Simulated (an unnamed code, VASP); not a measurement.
# K2Te in two plane-wave programs, part 2 of 2

Wanted: the spread between two codes on one cell, functional and k mesh.  The cell comes out of the VASP series on this material, whose earlier steps may have relaxed, scaled or displaced it; both programs get it as it stands.

VASP 6.6.1 and the unnamed code.

So far: Starting point; VASP: zone-centre phonons, LDA.

### 2. VASP: zone-centre phonons, LDA (continued)

Level of this step: LDA; plane waves and PAW (K_sv, Te) (VASP).

Numbers of over 12 decimals in the logs are rounded to 6 here.

OUTCAR, selected parts (step 2):

```text
ion  position               nearest neighbor table
   1  0.250  0.250  0.250-   3 3.53   3 3.53   3 3.53   3 3.53
   2  0.750  0.750  0.750-   3 3.53   3 3.53   3 3.53   3 3.53
   3  0.000  0.000  0.000-   2 3.53   2 3.53   2 3.53   1 3.53   1 3.53   1 3.53   2 3.53   1 3.53

  LATTYP: Found a face centered cubic cell.
 ALAT       =     8.1520000000

 Subroutine GETGRP returns: Found 48 space group operations
 (whereof 48 operations were pure point group operations)

The static configuration has the point symmetry O_h .

 Found     29 irreducible k-points:

   k-points           NKPTS =     29   k-points in BZ     NKDIM =     29   number of bands    NBANDS=     18

   dimension x,y,z NGX =    40 NGY =   40 NGZ =   40
   dimension x,y,z NGXF=    80 NGYF=   80 NGZF=   80

   ENCUT  =  400.0 eV  29.40 Ry    5.42 a.u.   9.40  9.40  9.40*2*pi/ulx,y,z

   NELECT =      24.0000    total number of electrons

 k-points in reciprocal lattice and weights: Automatic mesh
   0.00000000  0.00000000  0.00000000       0.002
   0.12500000  0.00000000  0.00000000       0.016
   0.25000000  0.00000000  0.00000000       0.016
   0.37500000  0.00000000  0.00000000       0.016
   0.50000000  0.00000000  0.00000000       0.008
   0.12500000  0.12500000  0.00000000       0.012
   0.25000000  0.12500000  0.00000000       0.047
   0.37500000  0.12500000  0.00000000       0.047
   0.50000000  0.12500000  0.00000000       0.047
[...]
-0.37500000  0.50000000  0.12500000       0.023
  -0.25000000  0.50000000  0.25000000       0.012

 average (electrostatic) potential at core
       1 -36.5123       2 -36.5123       3 -93.0419

  Total       -0.9578130     -0.9578130     -0.9578130      0.0000000      0.0000000      0.0000000
  in kB      -11.3307539    -11.3307539    -11.3307539      0.0000000      0.0000000      0.0000000
  external PRESSURE =     -11.3307539 kB  Pullay stress =       0.0000000 kB

  energy-cutoff  :      400.00
  volume of cell :      135.44
      direct lattice vectors                 reciprocal lattice vectors
     0.000000000  4.076000000  4.076000000    -0.122669284  0.122669284  0.122669284
     4.076000000  0.000000000  4.076000000     0.122669284 -0.122669284  0.122669284
     4.076000000  4.076000000  0.000000000     0.122669284  0.122669284 -0.122669284

 POSITION                                       TOTAL-FORCE (eV/Angst)
 -----------------------------------------------------------------------------------
      2.03800      2.03800      2.03800        -0.000000     -0.000000     -0.000000
      6.11400      6.11400      6.11400         0.000000      0.000000      0.000000
      0.00000      0.00000      0.00000        -0.000000     -0.000000     -0.000000
 -----------------------------------------------------------------------------------
    total drift:                                0.000000     -0.000000      0.000000

 MACROSCOPIC STATIC DIELECTRIC TENSOR (including local field effects in DFT)
 ------------------------------------------------------
           3.589623    -0.000000    -0.000000
           0.000000     3.589623     0.000000
          -0.000000     0.000000     3.589623
 ------------------------------------------------------

 PIEZOELECTRIC TENSOR (including local field effects)  for field in x, y, z        (C/m^2)
          XX          YY          ZZ          XY          YZ          ZX
  --------------------------------------------------------------------------------
  x     0.00000     0.00000     0.00000     0.00000     0.00000     0.00000
  y     0.00000     0.00000     0.00000     0.00000     0.00000     0.00000
  z     0.00000     0.00000     0.00000     0.00000     0.00000     0.00000

 BORN EFFECTIVE CHARGES (including local field effects) (in |e|, cummulative output)
 ---------------------------------------------------------------------------------
 ion    1
    1     0.96100     0.00000    -0.00000
    2    -0.00000     0.96100     0.00000
    3     0.00000     0.00000     0.96100
 ion    2
    1     0.96100     0.00000    -0.00000
    2    -0.00000     0.96100     0.00000
    3     0.00000     0.00000     0.96100
 ion    3
    1    -1.92200     0.00000     0.00000
    2    -0.00000    -1.92200     0.00000
    3     0.00000    -0.00000    -1.92200

 Eigenvectors and eigenvalues of the dynamical matrix
 ----------------------------------------------------

   1 f  =    3.127888 THz    19.653102 2PiTHz  104.335126 cm-1    12.935901 meV
             X         Y         Z           dx          dy          dz
      2.038000  2.038000  2.038000    -0.349506   -0.614691   -0.000000
      6.114000  6.114000  6.114000     0.349506    0.614691    0.000000
      0.000000  0.000000  0.000000    -0.000000   -0.000000    0.000000

   2 f  =    3.127888 THz    19.653102 2PiTHz  104.335126 cm-1    12.935901 meV
             X         Y         Z           dx          dy          dz
      2.038000  2.038000  2.038000     0.000000   -0.000000   -0.707107
      6.114000  6.114000  6.114000    -0.000000   -0.000000    0.707107
      0.000000  0.000000  0.000000    -0.000000    0.000000   -0.000000

   3 f  =    3.127888 THz    19.653102 2PiTHz  104.335126 cm-1    12.935901 meV
             X         Y         Z           dx          dy          dz
      2.038000  2.038000  2.038000    -0.614691    0.349506   -0.000000
      6.114000  6.114000  6.114000     0.614691   -0.349506    0.000000
      0.000000  0.000000  0.000000    -0.000000   -0.000000    0.000000

   4 f  =    2.915924 THz    18.321292 2PiTHz   97.264759 cm-1    12.059288 meV
             X         Y         Z           dx          dy          dz
      2.038000  2.038000  2.038000    -0.499692   -0.241838    0.046877
      6.114000  6.114000  6.114000    -0.499692   -0.241838    0.046877
      0.000000  0.000000  0.000000     0.552359    0.267327   -0.051818

   5 f  =    2.915924 THz    18.321292 2PiTHz   97.264759 cm-1    12.059288 meV
             X         Y         Z           dx          dy          dz
      2.038000  2.038000  2.038000    -0.239194    0.501681    0.038441
      6.114000  6.114000  6.114000    -0.239194    0.501681    0.038441
      0.000000  0.000000  0.000000     0.264405   -0.554558   -0.042493

   6 f  =    2.915924 THz    18.321292 2PiTHz   97.264759 cm-1    12.059288 meV
             X         Y         Z           dx          dy          dz
      2.038000  2.038000  2.038000    -0.058900    0.014353   -0.553805
      6.114000  6.114000  6.114000    -0.058900    0.014353   -0.553805
      0.000000  0.000000  0.000000     0.065108   -0.015866    0.612176

   7 f/i=    0.002159 THz     0.013567 2PiTHz    0.072023 cm-1     0.008930 meV
             X         Y         Z           dx          dy          dz
      2.038000  2.038000  2.038000     0.423266   -0.101572   -0.012396
      6.114000  6.114000  6.114000     0.423266   -0.101572   -0.012396
      0.000000  0.000000  0.000000     0.765816   -0.183775   -0.022428

   8 f/i=    0.002159 THz     0.013567 2PiTHz    0.072023 cm-1     0.008930 meV
             X         Y         Z           dx          dy          dz
      2.038000  2.038000  2.038000     0.051867    0.258441   -0.346617
      6.114000  6.114000  6.114000     0.051867    0.258441   -0.346617
      0.000000  0.000000  0.000000     0.093844    0.467597   -0.627134

   9 f/i=    0.002159 THz     0.013567 2PiTHz    0.072023 cm-1     0.008930 meV
             X         Y         Z           dx          dy          dz
      2.038000  2.038000  2.038000    -0.088206   -0.335435   -0.263302
      6.114000  6.114000  6.114000    -0.088206   -0.335435   -0.263302
      0.000000  0.000000  0.000000    -0.159592   -0.606902   -0.476393

 MACROSCOPIC STATIC DIELECTRIC TENSOR IONIC CONTRIBUTION
 ------------------------------------------------------
           2.928677     0.000000     0.000000
           0.000000     2.928677     0.000000
           0.000000     0.000000     2.928677
 ------------------------------------------------------

 ELASTIC MODULI CONTR FROM IONIC RELAXATION (kBar)
 Direction    XX          YY          ZZ          XY          YZ          ZX
 --------------------------------------------------------------------------------
 XX          -0.0000      0.0000      0.0000     -0.0000      0.0000     -0.0000
 YY           0.0000     -0.0000      0.0000     -0.0000     -0.0000      0.0000
 ZZ           0.0000      0.0000     -0.0000      0.0000      0.0000      0.0000
 XY          -0.0000     -0.0000      0.0000    -15.0622     -0.0000      0.0000
 YZ           0.0000     -0.0000      0.0000     -0.0000    -15.0622     -0.0000
 ZX          -0.0000      0.0000      0.0000     -0.0000     -0.0000    -15.0622
 --------------------------------------------------------------------------------

 PIEZOELECTRIC TENSOR IONIC CONTR  for field in x, y, z        (C/m^2)
          XX          YY          ZZ          XY          YZ          ZX
  --------------------------------------------------------------------------------
  x     0.00000    -0.00000     0.00000    -0.00000    -0.00000     0.00000
  y     0.00000    -0.00000    -0.00000     0.00000    -0.00000     0.00000
  z    -0.00000     0.00000     0.00000    -0.00000     0.00000    -0.00000
```

### 3. The unnamed code: zone-centre phonons, LDA

The unnamed code runs on its default PAW (the set named soft_2) files.

The same cell, functional (in two slightly different forms) and mesh now go to the unnamed code, which takes its cutoff from its data sets.

The input, input.yaml:

```yaml
crystal:
  lattice:
    - [0.0, 4.076, 4.076]
    - [4.076, 0.0, 4.076]
    - [4.076, 4.076, 0.0]
  atoms:
    - { symbol: K, position: [0.25, 0.25, 0.25] }
    - { symbol: K, position: [0.75, 0.75, 0.75] }
    - { symbol: Te, position: [0.0, 0.0, 0.0] }
hamiltonian:
  xc: lda
  pseudopotentials: { kind: paw }
kpoints:
  mp_grid: { grid: [8, 8, 8] }
scf:
  occupations: { method: fixed }
phonons:
  method: dfpt
  qpoints: [[0, 0, 0]]
  dielectric: true
  rigid_motions: translations
```

Started as:

```sh
dft run input.yaml --threads 4 --pin off --max-ram 9216MiB --backend cpu --events-out ev --progress --plain --runs-dir out
```

The log of the run:

```text
Engine: dft, x86_64-unknown-linux-gnu
Pseudopotentials: kind: paw
Pseudopotential: K, paw, valence charge 9, recommended cutoff 420 eV (normal), K.paw
Pseudopotential: Te, paw, valence charge 16, recommended cutoff 420 eV (normal), Te.paw
Functional definition: SPW92
  exchange = slater_x
  correlation = pw_c
Crystal: 3 atoms, lattice volume = 135.436 Å³
Basis set: ecut = 420 eV, 2685 PW (Γ), exchange–correlation on 80×80×80 points (8 copies of the dense FFT grid, shifted against one another)
Bands: 21, of which v1, the nominal top of the filled ones, is band 17 counted from 1 (16 counted from 0)
Symmetry: 48 space group operations
k-points: 95 of 512 (irreducible under 4 space group operations, time reversal used)
Non-local potential: K, projectors of the file, l = 0: 3, l = 1: 2, l = 2: 2
Non-local potential: Te, projectors of the file, l = 0: 2, l = 1: 2, l = 2: 2, l = 3: 2
PAW form: soft (Blöchl's): semilocal exchange-correlation on the pseudo side does not see the compensation charge
PAW frozen core: K, regenerated for the run's functional, and the local potential with it (the file was generated under x = pbe(κ = 0.804, μ = 0.219515), c = pbe(β = 0.066725))
PAW frozen core: Te, regenerated for the run's functional, and the local potential with it (the file was generated under x = pbe(κ = 0.804, μ = 0.219515), c = pbe(β = 0.066725))
PAW one-centre angular grid: K, 110 points (default); XC on 64 Gauss nodes
PAW one-centre angular grid: Te, 590 points (default); XC on 64 Gauss nodes
Initial density: superposition of atomic densities (neutral atoms: chi_scale 0, normalization atom), corrected by the library's trained network
Initial wavefunctions: pseudopotential atomic-orbital guess
Functional: x = slater, c = lda
SCF iter   1: F=—  HF=-9822.790268 eV  |F-HF|=—  |Δ(HF+E_count)|=         —  Δρ=4.30e-3  dr2=1.21e-2  ethr=1.77e-3  ⟨swp⟩=5.3  Hψ=8851  notcnv=0  defer=175
preconditioner: auto → none  [insulator: Δε(μ)=1.956 eV  Ē_g=13.224 eV  n_scr=14 (ndim 8)  ℏωp=14.3 eV  f_vac=0.194  ε∞_Penn≈2.2]
SCF iter   2: F=—  HF=-9822.787075 eV  |F-HF|=—  |Δ(HF+E_count)|=   3.19e-3  Δρ=2.08e-3  dr2=2.30e-3  ethr=3.55e-5  ⟨swp⟩=2.3  Hψ=3481  notcnv=0  defer=183
SCF iter   3: F=—  HF=-9822.786726 eV  |F-HF|=—  |Δ(HF+E_count)|=   3.49e-4  Δρ=2.21e-4  dr2=1.40e-4  ethr=6.75e-6  ⟨swp⟩=2.5  Hψ=2803  notcnv=0  defer=183
SCF iter   4: F=—  HF=-9822.786694 eV  |F-HF|=—  |Δ(HF+E_count)|=   3.24e-5  Δρ=5.98e-5  dr2=9.42e-6  ethr=4.12e-7  ⟨swp⟩=2.0  Hψ=2426  notcnv=0  defer=169
SCF iter   5: F=—  HF=-9822.786691 eV  |F-HF|=—  |Δ(HF+E_count)|=   2.42e-6  Δρ=1.33e-5  dr2=1.42e-7  ethr=2.77e-8  ⟨swp⟩=2.1  Hψ=3562  notcnv=0  defer=36
SCF iter   6: F=—  HF=-9822.786691 eV  |F-HF|=—  |Δ(HF+E_count)|=   6.24e-8  Δρ=3.23e-6  dr2=6.40e-9  ethr=4.17e-10  ⟨swp⟩=2.0  Hψ=3576  notcnv=0  defer=11
SCF iter   7: F=—  HF=-9822.786691 eV  |F-HF|=—  |Δ(HF+E_count)|=   4.53e-9  Δρ=4.34e-7  dr2=1.67e-10  ethr=1.88e-11  ⟨swp⟩=3.0  Hψ=3584  notcnv=0  defer=11
SCF iter   8: F=-9822.786691 eV  HF=-9822.786691 eV  |F-HF|=1.82e-12  |Δ(HF+E_count)|=  6.91e-11  Δρ=4.17e-8  dr2=3.07e-12  ethr=1.00e-12  ⟨swp⟩=9.5  Hψ=13052  notcnv=0
SCF 1 converged in 8 iterations: F = -9822.786691 eV  dr2 = 3.07e-12
  greatest PAW one-centre occupation: 0.999 electrons in one spin orbital (limit 2), on the Te atom at site 2 (counted from 0), in its partial waves of l = 2
DFPT response loops at Γ: preconditioner auto → none (the input reference at scf.mixing.eps_inf says where Resta's filter doesn't serve); β = 0.50; Broyden in place of MSR1
── the response to a field inside a basis, on 8×8×8 k-points: an SCF that follows is theirs, and a resumed run solves both again ──
Bands: 18, of which v1, the nominal top of the filled ones, is band 17 counted from 1 (16 counted from 0)
k-points: 60 of 512 (irreducible under 12 space group operations)
Initial density: handed on by an earlier stage of this run
Initial wavefunctions: pseudopotential atomic-orbital guess (no wavefunctions were taken with the density)
Eigensolver: Dense (60 Hₖ)
SCF iter   1: F=—  HF=-9822.783614 eV  |F-HF|=—  |Δ(HF+E_count)|=         —  Δρ=5.23e-5  dr2=7.43e-7  ethr=1.00e-1
preconditioner: auto → none  [insulator: Δε(μ)=2.054 eV  Ē_g=12.076 eV  n_scr=14 (ndim 8)  ℏωp=14.3 eV  f_vac=0.183  ε∞_Penn≈2.4]
SCF iter   2: F=—  HF=-9822.783613 eV  |F-HF|=—  |Δ(HF+E_count)|=   2.36e-7  Δρ=2.47e-5  dr2=2.18e-7  ethr=2.18e-9
SCF iter   3: F=-9822.783613 eV  HF=-9822.783613 eV  |F-HF|=6.22e-8  |Δ(HF+E_count)|=   8.19e-8  Δρ=5.51e-6  dr2=7.38e-8  ethr=6.42e-10
SCF 1 converged in 3 iterations: F = -9822.783613 eV  dr2 = 7.38e-8
DFPT response loops at Γ: mixed as the last ones told, above
SCF converged after 8 iterations
Free energy (F): -9822.786691 eV
Harris-Foulkes:  -9822.786691 eV  (|F-HF|=1.82e-12)
Internal energy: -9822.786691 eV  (E = F + TS)
E sigma→0 (E₀):  -9822.786691 eV
Fermi energy:    2.292849 eV
--- Per-component energies (eV) ---
  E_band       = -553.814141
  E_kinetic    = 688.783376
  E_local      = -3101.839758  (includes V_loc(G=0)·N_el)
  E_nonlocal   = -273.350385
  E_hartree    = 1504.503566
  E_xc         = -389.423773
  E_vxc        = -431.479746  (∫ρ·V_xc dr)
  E_paw        = -5996.151545  (= ΣΔE_a)
  E_vpaw       = -444.934660  (= ΣTr[D̂ρ^β])
  E_aug_tail   = -0.000202  (compensation charges beyond the density's cutoff)
  E_ewald      = -2256.501632
  E_core_change = 1.193661  (= ΣΔE_core)
  E_smearing   = -0.000000  (= −TS)
  E_closure    = 0.000000  (closes the sum)
  Σ components = -9822.786691   (vs F -9822.786691, Δ=0.00e0)
--- Band table (eV; the first three rows and the last of 95) ---
  k-point 0: bands = [... 13 lower, -6.3443, 2.2343, 2.2343, 2.2343, 4.2555, 7.1467, 7.1467, 8.6829]
  k-point 1: bands = [... 13 lower, -6.3245, 2.0669, 2.2431, 2.2431, 4.5895, 7.1318, 7.1318, 8.4427]
  k-point 2: bands = [... 13 lower, -6.2772, 1.7900, 2.2641, 2.2641, 5.2701, 7.1221, 7.1221, 7.8189]
  k-point 94: bands = [... 13 lower, -6.1721, 1.8373, 1.8373, 2.2406, 5.5851, 7.1898, 7.1898, 7.7744]
--- Phonons (Γ-DFPT): 2 representative perturbations + reference, on 95 of 512 k-points (Σ response iterations 6) ---
  k mesh reduced under 4 symmetry operations, with k and −k counted as one. Each operation leaves every solved perturbation unchanged. A smaller set is not considered because the run solves the response to a homogeneous field
  ASR residual: 7.714e-5 → 0.000e0 eV/Å²; symmetrization residual: 8.219e-6 eV/Å²
  ASR residual per site (eV/Å²): 8.37e-6 8.37e-6 7.71e-5
  Γ frequencies (cm⁻¹): 0.00 0.00 0.00 96.50 96.50 96.50 104.03 104.03 104.03
  ε∞ (high-frequency dielectric tensor):
        3.591447    -0.000000    -0.000000
       -0.000000     3.591447    -0.000000
       -0.000000    -0.000000     3.591447
  ε⁰ (static dielectric tensor: ions relaxed, cell fixed):
        6.561324    -0.000000    -0.000000
       -0.000000     6.561324     0.000000
       -0.000000     0.000000     6.561324
  ε⁰ − ε∞ (ionic part):
        2.969877    -0.000000    -0.000000
       -0.000000     2.969877     0.000000
       -0.000000     0.000000     2.969877
  softest optical mode at Γ: 96.50 cm⁻¹; the repairs (sum rule, projections) moved no ω² at Γ by more than (0.82 cm⁻¹)²
  Born effective charges Z* (e; rows j = field, columns β = displacement):
    site 0:
         0.96052   -0.00000   -0.00000
        -0.00000    0.96052   -0.00000
         0.00000   -0.00000    0.96052
    site 1:
         0.96052    0.00000   -0.00000
         0.00000    0.96052    0.00000
        -0.00000   -0.00000    0.96052
    site 2:
        -1.92104   -0.00000    0.00000
        -0.00000   -1.92104   -0.00000
         0.00000    0.00000   -1.92104
  Z* charge neutrality: 2.579e-3 e pre-enforcement
  solved inside a basis spanned on kpoints, on 8×8×8 k-points, its susceptibility summed on 12×12×12: ε∞ is read to err by 8.1e-3, Z* by 1.8e-2 e (field_mesh: kpoints solves on kpoints); Z* is corrected for what the basis lacks
  optical modes at Γ without the LO–TO term, one row a degenerate level:
      ω (cm⁻¹)  modes    IR ((D/Å)²/amu)
         96.50      3             5.2681
        104.03      3             0.0000
  optical modes at Γ + LO–TO along q̂ = [1.0000, 0.0000, 0.0000]:
      ω (cm⁻¹)  modes    IR ((D/Å)²/amu)
         96.50      2             3.5121
        104.03      3             0.0000
        130.43      1             1.7560
  optical modes at Γ + LO–TO along q̂ = [0.0000, 1.0000, 0.0000]:
      ω (cm⁻¹)  modes    IR ((D/Å)²/amu)
         96.50      2             3.5121
        104.03      3             0.0000
        130.43      1             1.7560
  optical modes at Γ + LO–TO along q̂ = [0.0000, 0.0000, 1.0000]:
      ω (cm⁻¹)  modes    IR ((D/Å)²/amu)
         96.50      2             3.5121
        104.03      3             0.0000
        130.43      1             1.7560
--- Phonons (arbitrary-q DFPT): 1 explicit q-point ---
  q = [0, 0, 0] (of the zone-centre solve; hermiticity 9.42e-6, symmetrization 2.42e-7): 0.00 0.00 0.00 96.50 96.50 96.50 104.03 104.03 104.03
  sum rule: each row above includes the acoustic sum rule's correction from the zone centre's row sums; it moved no ω² by more than (0.41 cm⁻¹)²
```

The job ended after 33 s (4 threads of Intel Xeon 6975P-C (Granite Rapids), shared host; peak memory 1.4 GiB; 2 min of CPU time).

Reading the cycles: dr2 is the Hartree energy of the density residual (eV), the measure of convergence; HF is the Harris–Foulkes estimate of the energy, which meets the free energy F at convergence.

### 4. Differences

Known differences besides the PAW data sets themselves: the two LDA forms differ slightly; the data sets hold 34 valence electrons in the unnamed code (default PAW (the set named soft_2) files) and 24 in VASP; the cutoff is 420 eV in the unnamed code and 400 eV in VASP; the unnamed code makes its cores anew for this functional, VASP keeps those of its LDA data sets. Total energies have different zeros and are not compared.

The two programs side by side:

```
                                     quantity  unnamed  VASP  difference
                                        ε∞ xx    3.59   3.59     +0.05 %
                                        ε∞ yy    3.59   3.59     +0.05 %
                                        ε∞ zz    3.59   3.59     +0.05 %
 Born charge of K1 (mean of the diagonal) (e)    0.96   0.96        0.00
Born charge of Te3 (mean of the diagonal) (e)   -1.92  -1.92        0.00
                           mode 4 to 6 (cm⁻¹)    96.5   97.3     -0.79 %
                           mode 7 to 9 (cm⁻¹)   104.0  104.3     -0.29 %
```

### 5. What moves the difference

An all-electron run, which needs no data sets, serves as referee.

```
                              run  difference in mode 4 to 6 (%)
                         as above                          -0.79
The unnamed code's all-electron LAPW method                          -0.77
```

The further unnamed-code run took 13 s on 4 threads of Intel Xeon 6975P-C (Granite Rapids), shared host.

### 6. Results

```
difference in mode 4 to 6 (zone-centre phonons, LDA) : -0.79 %
```

**Reading.** The difference in mode 4 to 6 is -0.79 % (zone-centre phonons, LDA), within the 3 % picked in this series as the mark of a large difference. For zone-centre phonons, LDA: no further run halves the difference in mode 4 to 6; only the unnamed code's side was varied. The all-electron run, which needs no data set, lies 0.77 % from VASP and 0.021 % from the unnamed code's PAW result, so it sides with the unnamed code. How closely two codes agree says nothing of how well the functional describes the real material.

[Lines on the potential files, build, host, timing and source positions are cut from VASP's logs without a mark.]

[Logs are printed without paths, hosts, clocks, repeated set-up lines and the standing remarks that a program may print on its own settings, such as how far it seeks lower states.]

[Hosts, paths, dates, database ids (printed as entryN), source tags and the programs' standing remarks are cut or masked in the printed files.]
